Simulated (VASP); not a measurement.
MgPd, 2 atoms in the cell. Symmetry: Pm-3m, No. 221, cubic system. Conventional cell: a = 3.186 Å, b = 3.186 Å, c = 3.186 Å, α = 90.00°, β = 90.00°, γ = 90.00°. Mg (site symmetry m-3m) has 8 Pd at 2.76 Å as nearest neighbours. Around Pd (site symmetry m-3m) lie 8 Mg at 2.76 Å. 

| Quantity | Value |
| --- | --- |
| Program | VASP 6.6.1 |
| Task | single point |
| Functional | PBE |
| Potentials or basis | VASP PAW PBE potentials, release 64 (Mg, Pd) |
| Cutoff | 520 eV |
| k mesh | 14 × 14 × 14 |
| Occupations | gaussian, width 0.1 eV |
| Spin | no spin polarisation |
| Dipole correction | no |
| Further INCAR settings | ALGO = Fast; EDIFF = 1e-06; NBANDS = 13 |

Potentials or basis: VASP PAW PBE potentials, release 64 (Mg, Pd).

Run with:

```sh
$ cat potpaw_PBE.64/Mg/POTCAR potpaw_PBE.64/Pd/POTCAR > POTCAR
$ mpirun -np 1 vasp_std > vasp.out
```

Hardware: 1 thread of Intel(R) Xeon(R) 6975P-C (Granite Rapids), on a shared host.

Task: Estimate the wall time of this run.

Result: Run time: 11 s on 1 thread of Intel(R) Xeon(R) 6975P-C (Granite Rapids), with other jobs on the host, peak memory 0.18 GiB. Counts: scf iterations 12, k points 120.
